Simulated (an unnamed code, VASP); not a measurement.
## TiS2: VASP beside the unnamed code

One calculation is typed for both programs; each brings its own data sets. How far apart do they land? Of the first pair: The structure shown is the start of the unnamed-code relaxation below; VASP solves that cell, so the two are compared at the walk's first step.

Program: the unnamed code. Level of theory: plane waves, with VASP 6.6.1 beside it; PBE with D3(BJ). Results are calculated unless marked as measured.

### Step 1. The starting structure

The cell holds 6 atoms: 2 Ti and 4 S. Cell: a = 3.426 Å, b = 3.426 Å, c = 41.213 Å, α = 90.0°, β = 90.0°, γ = 120.0°. As first built, before any earlier steps moved the atoms or strained the cell (in the runner's words): a layer of TiS2 put 3.1 A above a layer of TiS2 on their mean lattice constant, shifted by (0.667, 0.333) and turned by 180 degrees. Vacuum lies along c. The height across the vacuum is the one that the program set for its solve, not the one typed.

### Step 2. The unnamed code: relaxation, PBE with D3(BJ)

The unnamed code runs on its default PAW (the set named soft_2) files.

The two programs are compared at the cell with which this relaxation starts, whose forces are those of its first step.

input.yaml

```yaml
crystal:
  lattice:
    - [3.42574169, 0.0, 0.0]
    - [-1.71287085, 2.96677933, 0.0]
    - [0.0, 0.0, 24.7063289]
  atoms:
    - { symbol: Ti, position: [0.0, 0.0, 0.38060363] }
    - { symbol: Ti, position: [0.66666667, 0.33333333, 0.61953692] }
    - { symbol: S, position: [0.66666667, 0.33333333, 0.43726304] }
    - { symbol: S, position: [0.33333333, 0.66666667, 0.32380367] }
    - { symbol: S, position: [0.0, 0.0, 0.67619633] }
    - { symbol: S, position: [0.33333334, 0.66666666, 0.56273696] }
  periodic: [true, true, false]
kpoints:
  mp_grid: { grid: [9, 9, 1] }
scf:
  occupations: { method: fermi_dirac, width: 0.05 }
hamiltonian:
  xc: pbe
  pseudopotentials: { kind: paw }
  dispersion: d3bj
output:
  forces: true
  stress: true
relax:
  f_tol: 0.02
  max_steps: 50
  cell: {}
```

Run with:

```
$ dft run input.yaml --threads 4 --pin off --max-ram 8192MiB --backend cpu --events-out ev --progress --plain --runs-dir out
```

Numbers of over 12 decimals in the logs are rounded to 6 here.

The program printed:

```text
Warning: crystal.periodic: the lattice vector that does not repeat stood 0.000° off the slab's normal, 24.706 Å along it as the deck builds it. The run solves the slab on a vector along the normal, 41.213 Å long, with every atom where it was (on the deck's vector they left 16.00 Å outside them, and the widest stretch free of ions among them is 3.10 Å). A fractional position that the run reports is one of the run's ce [...]
crystal.periodic: the lattice vector that does not repeat stood 0.000° off the slab's normal, 24.706 Å along it as the deck builds it. The run solves the slab on a vector along the normal, 41.213 Å long, with every atom where it was (on the deck's vector they left 16.00 Å outside them, and the widest stretch free of ions among them is 3.10 Å). A fractional position that the run reports is one of the run's cell, which [...]
Engine: dft, x86_64-unknown-linux-gnu
Pseudopotentials: kind: paw
Pseudopotential: Ti, paw, valence charge 12, recommended cutoff 420 eV (normal), Ti.paw
Pseudopotential: S, paw, valence charge 6, recommended cutoff 420 eV (normal), S.paw
Functional definition: PBE
  parameter kappa = 0.804
  parameter beta = 0.066725
  exchange = pbe_x(kappa = kappa, mu = beta*pi^2/3)
  correlation = pbe_c(beta = beta)
Crystal: 6 atoms, lattice volume = 418.862 Å³
Basis set: ecut = 420 eV, 8177 PW (Γ), exchange–correlation on 48×48×576 points (8 copies of the dense FFT grid, shifted against one another)
Bands: 30, of which v1, the nominal top of the filled ones, is band 24 counted from 1 (23 counted from 0)
Symmetry: 6 space group operations
Space group: P3m1 (ITA 156), of the structure as read, at distance tolerance 7.5e-5 Å
k-points: 12 of 81 (time reversal used)
Non-local potential: Ti, projectors of the file, l = 0: 3, l = 1: 2, l = 2: 3, l = 3: 1
Non-local potential: S, projectors of the file, l = 0: 2, l = 1: 2, l = 2: 2
PAW form: soft (Blöchl's): semilocal exchange-correlation on the pseudo side does not see the compensation charge
PAW one-centre angular grid: Ti, 590 points (default); XC on 64 Gauss nodes
PAW one-centre angular grid: S, 110 points (default); XC on 64 Gauss nodes
Initial density: superposition of atomic densities (neutral atoms: chi_scale 0, normalization atom), corrected by the library's trained network
Initial wavefunctions: pseudopotential atomic-orbital guess
Functional: x = pbe(κ = 0.804, μ = 0.219515), c = pbe(β = 0.066725)
[...]
SCF iter   2: F=—  HF=-8617.317802 eV  |F-HF|=—  |Δ(HF+E_count)|=   2.17e-3  Δρ=2.20e-3  dr2=8.60e-2  ethr=2.02e-4  ⟨swp⟩=2.7  Hψ=731  notcnv=0
SCF iter   3: F=—  HF=-8617.306957 eV  |F-HF|=—  |Δ(HF+E_count)|=   1.08e-2  Δρ=5.72e-4  dr2=7.98e-3  ethr=1.79e-4  ⟨swp⟩=3.8  Hψ=746  notcnv=0
SCF iter   4: F=—  HF=-8617.306433 eV  |F-HF|=—  |Δ(HF+E_count)|=   5.24e-4  Δρ=2.08e-4  dr2=2.53e-4  ethr=1.66e-5  ⟨swp⟩=2.6  Hψ=589  notcnv=0
SCF iter   5: F=—  HF=-8617.306264 eV  |F-HF|=—  |Δ(HF+E_count)|=   1.69e-4  Δρ=4.94e-5  dr2=1.71e-5  ethr=5.27e-7  ⟨swp⟩=3.4  Hψ=784  notcnv=0
SCF iter   6: F=—  HF=-8617.306264 eV  |F-HF|=—  |Δ(HF+E_count)|=   2.50e-7  Δρ=1.85e-5  dr2=3.05e-6  ethr=3.55e-8  ⟨swp⟩=3.3  Hψ=725  notcnv=0
SCF iter   7: F=-8617.306264 eV  HF=-8617.306264 eV  |F-HF|=2.70e-8  |Δ(HF+E_count)|=   1.94e-7  Δρ=4.98e-6  dr2=8.81e-8  ethr=1.25e-9  ⟨swp⟩=6.9  Hψ=1709  notcnv=0
SCF 3 converged in 7 iterations: F = -8617.306264 eV  dr2 = 8.81e-8
relax step   3: F+E_penalty+E_count = -8617.30626392 eV  Δ(F+E_penalty+E_count) = -1.222e-2 eV  max|allowed force component| = 2.740e-2 eV/Å  Δτ_max = 0.0982 Å  P = -0.337 N/m  Ω = 404.147 Å³  energy of the carried Pulay correction = +2.263e-4 eV  fix = [c, alpha, beta]  reactions: c -0.000 N/m  (7 SCF iters, dr2 threshold 6.00e-7 eV, accepted)
[...]
relax step   4: F+E_penalty+E_count = -8617.30705396 eV  Δ(F+E_penalty+E_count) = -7.900e-4 eV  max|allowed force component| = 2.626e-2 eV/Å  Δτ_max = 0.0172 Å  P = -0.242 N/m  Ω = 403.748 Å³  energy of the carried Pulay correction = +2.325e-4 eV  fix = [c, alpha, beta]  reactions: c -0.000 N/m  (6 SCF iters, dr2 threshold 8.11e-8 eV, accepted)
[...]
relax step   5: F+E_penalty+E_count = -8617.30733475 eV  Δ(F+E_penalty+E_count) = -2.808e-4 eV  max|allowed force component| = 4.568e-3 eV/Å  Δτ_max = 0.0097 Å  P = +0.015 N/m  Ω = 403.109 Å³  energy of the carried Pulay correction = +2.426e-4 eV  fix = [c, alpha, beta]  reactions: c +0.000 N/m  (6 SCF iters, dr2 threshold 4.31e-8 eV, accepted)
[...]
relax step   6: F+E_penalty+E_count = -8617.30707819 eV  Δ(F+E_penalty+E_count) = +2.566e-4 eV  max|allowed force component| = 4.515e-3 eV/Å  Δτ_max = 0.0000 Å  P = +0.018 N/m  Ω = 403.109 Å³  fix = [c, alpha, beta]  reactions: c +0.000 N/m  stress off target by 1.78e-2 N/m on what of the cell is left free  SCF on the basis re-selected at this cell (its energy is not comparable with the rows above)  (7 SCF iters)
basis re-selected at this cell: Δ(F+E_penalty+E_count) = +2.566e-4 eV, ΔP = +0.003 N/m vs the last step (what re-selecting the basis moved, of the pressure what is left beyond the Pulay correction that the steps carried, after the strain that the cell walked since its last selection, with what the two solves' SCF thresholds leave and, on support functions, any second-order correction that the steps lacked; it is no m [...]
SCF converged after 7 iterations
Free energy (F): -8617.307078 eV
Harris-Foulkes:  -8617.307078 eV  (|F-HF|=4.18e-11)
Internal energy: -8617.295430 eV  (E = F + TS)
E sigma→0 (E₀):  -8617.301254 eV
Entropy (-TS):   -0.011648 eV (-1.941 meV/atom)
Fermi energy:    -5.777752 eV
--- Per-component energies (eV) ---
  E_band       = -1081.322681
  E_kinetic    = 972.671158
  E_local      = -147029.599006  (includes V_loc(G=0)·N_el)
  E_nonlocal   = 125.644158
  E_hartree    = 72901.894752
  E_xc         = -585.548952
  E_vxc        = -596.456565  (∫ρ·V_xc dr)
  E_paw        = -4493.844035  (= ΣΔE_a)
  E_vpaw       = -357.372229  (= ΣTr[D̂ρ^β])
  E_aug_tail   = 0.000272  (compensation charges beyond the density's cutoff)
  E_ewald      = 69493.488600
  E_disp       = -2.002377  (pairwise vdW)
  E_smearing   = -0.011648  (= −TS)
  E_closure    = -0.000000  (closes the sum)
  Σ components = -8617.307078   (vs F -8617.307078, Δ=0.00e0)
--- Forces (eV/Å), atoms counted from 1 ---
  atom   1  Ti     0.00000000    -0.00000000    -0.00451580
  atom   2  Ti     0.00000000    -0.00000000     0.00210035
  atom   3  S      0.00000000    -0.00000000     0.00447911
  atom   4  S      0.00000000     0.00000000     0.00265693
  atom   5  S      0.00000000     0.00000000    -0.00095408
  atom   6  S      0.00000000    -0.00000000    -0.00376857
  max |Σ_I F_I| component: 2.05e-6 eV/Å
--- 2D stress c σ (N/m, compression-positive) ---
        0.017846       0.000000       0.000000
        0.000000       0.017846      -0.000000
        0.000000      -0.000000       0.000000
  P = ½ c Tr σ = 0.0178 N/m
--- Relaxed structure (5 steps of the walk, 5 accepted, 1 SCFs on fresh bases) ---
  F+E_penalty+E_count = -8617.30707819 eV   max|allowed force component| = 4.515e-3 eV/Å   (the final SCF, on the basis selected at the relaxed cell)
  cell:  # Å, volume = 403.1090 Å³
    - [3.360707, 2.831948629929819e-9, 0]
    - [-1.680353, 2.910457, 0]
    - [0, 0, 41.212658]
  atoms:
    - { symbol: Ti, position: [5.242719815530444e-17, 4.934324569973652e-17, 0.230372] }
    - { symbol: Ti, position: [0.666667, 0.333333, 0.369221] }
    - { symbol: S, position: [0.666667, 0.333333, 0.264999] }
    - { symbol: S, position: [0.333333, 0.666667, 0.195417] }
    - { symbol: S, position: [5.242719815530444e-17, 4.934324569973652e-17, 0.404079] }
    - { symbol: S, position: [0.333333, 0.666667, 0.334448] }
```

The job ended after 13 s (4 threads of Intel Xeon Platinum 8559C (Emerald Rapids), shared host; peak memory 0.79 GiB).

### Step 3. VASP: single point, PBE with D3(BJ), start cell, pair 1

The same cell, functional, mesh and smearing now go to VASP, with its own data sets.

Lines of VASP's logs that name or quote its potential files are left out.

INCAR

```
SYSTEM = TiS2
PREC = Accurate
ENCUT = 400
EDIFF = 1E-06
NELM = 120
ISMEAR = -1
SIGMA = 0.05
LREAL = .FALSE.
ALGO = Normal
GGA = PE
IVDW = 12
NBANDS = 30
LASPH = .TRUE.
LORBIT = 11
LWAVE = .FALSE.
LCHARG = .FALSE.
ISIF = 2
LDIPOL = .TRUE.
IDIPOL = 3
DIPOL = 0.5 0.5 0.3
LVHAR = .TRUE.
GGA_COMPAT = .FALSE.
NELMDL = -8
KPAR = 2
```

POSCAR

```
TiS2
1.0
    3.4257420000      0.0000000000      0.0000000000
   -1.7128710000      2.9667790000      0.0000000000
    0.0000000000      0.0000000000     41.2126580000
Ti S
2 4
Direct
    0.0000000000      0.0000000000      0.2281657737
    0.6666666105      0.3333332210      0.3714024706
    0.6666666105      0.3333332210      0.2621321828
    0.3333333895      0.6666667790      0.1941151187
    0.0000000000      0.0000000000      0.4053688796
    0.3333333895      0.6666667790      0.3373517913
```

KPOINTS

```
Automatic mesh
0
Gamma
9 9 1
0 0 0
```

Potentials, in the order of the species: Ti_sv and S (PBE family, release 64).

Run with:

```
$ mpirun -np 2 vasp_std
```

The program printed:

```text
[banner, memory and clock lines left out]
running    2 mpi-ranks, on    1 nodes
 distrk:  each k-point on    1 cores,    2 groups
 distr:  one band on    1 cores,    1 groups

 POSCAR found type information on POSCAR TiS
 POSCAR found :  2 types and       6 ions
 LDA part: xc-table for (Slater+PW92), standard interpolation
 POSCAR, INCAR and KPOINTS ok, starting setup
 FFT: planning ... GRIDC
 FFT: planning ... GRID_SOFT
 FFT: planning ... GRID
 WAVECAR not read
 entering main loop
       N       E                     dE             d eps       ncg     rms          rms(c)
DAV:   1     0.414946102835E+03    0.41495E+03   -0.19319E+04   904   0.107E+03
DAV:   2     0.151378012371E+02   -0.39981E+03   -0.39084E+03   970   0.314E+02
DAV:   3    -0.415666281300E+02   -0.56704E+02   -0.56175E+02  1074   0.114E+02
DAV:   4    -0.472262592022E+02   -0.56596E+01   -0.56450E+01  1096   0.326E+01
DAV:   5    -0.476856905521E+02   -0.45943E+00   -0.45939E+00   992   0.654E+00
DAV:   6    -0.476921040996E+02   -0.64135E-02   -0.64133E-02  1056   0.116E+00
DAV:   7    -0.476923076449E+02   -0.20355E-03   -0.20354E-03  1056   0.170E-01
DAV:   8    -0.476923113150E+02   -0.36702E-05   -0.36701E-05  1018   0.259E-02    0.204E+01
DAV:   9    -0.417255384955E+02    0.59668E+01   -0.59794E+01   940   0.559E+01    0.150E+01
DAV:  10    -0.408119654111E+02    0.91357E+00   -0.31277E+01   948   0.385E+01    0.840E+00
DAV:  11    -0.399632065449E+02    0.84876E+00   -0.74131E+00   916   0.193E+01    0.386E+00
DAV:  12    -0.399586398351E+02    0.45667E-02   -0.38187E-01  1088   0.341E+00    0.287E+00
DAV:  13    -0.398773985886E+02    0.81241E-01   -0.37766E-01   976   0.407E+00    0.100E+00
DAV:  14    -0.398895166718E+02   -0.12118E-01   -0.16610E-01  1120   0.242E+00    0.703E-01
[...]
DAV:  27    -0.398758549323E+02   -0.49539E-04   -0.34567E-06   596   0.808E-03    0.856E-03
DAV:  28    -0.398758640490E+02   -0.91167E-05   -0.54195E-07   360   0.437E-03    0.684E-03
DAV:  29    -0.398758768183E+02   -0.12769E-04   -0.22285E-07   412   0.263E-03    0.654E-03
DAV:  30    -0.398758905579E+02   -0.13740E-04   -0.31586E-07   392   0.315E-03    0.246E-03
DAV:  31    -0.398759018142E+02   -0.11256E-04   -0.41715E-07   452   0.265E-03    0.177E-03
DAV:  32    -0.398759052295E+02   -0.34153E-05   -0.12171E-07   372   0.243E-03    0.162E-03
DAV:  33    -0.398759106725E+02   -0.54430E-05   -0.28874E-07   406   0.216E-03    0.138E-03
DAV:  34    -0.398759113447E+02   -0.67223E-06   -0.62704E-08   360   0.181E-03
   1 F= -.41771200E+02 E0= -.41767008E+02  d E =-.838368E-02
```

(Continued in part 2 of 2.)

[Lines on the potential files, build, host, timing and source positions are cut from VASP's logs without a mark.]

[Logs are printed without paths, hosts, clocks, repeated set-up lines and the standing remarks that a program may print on its own settings, such as how far it seeks lower states.]

[Hosts, paths, dates, database ids (printed as entryN), source tags and the programs' standing remarks are cut or masked in the printed files.]

[VASP runs that did not converge can be left out without a line of their own.]
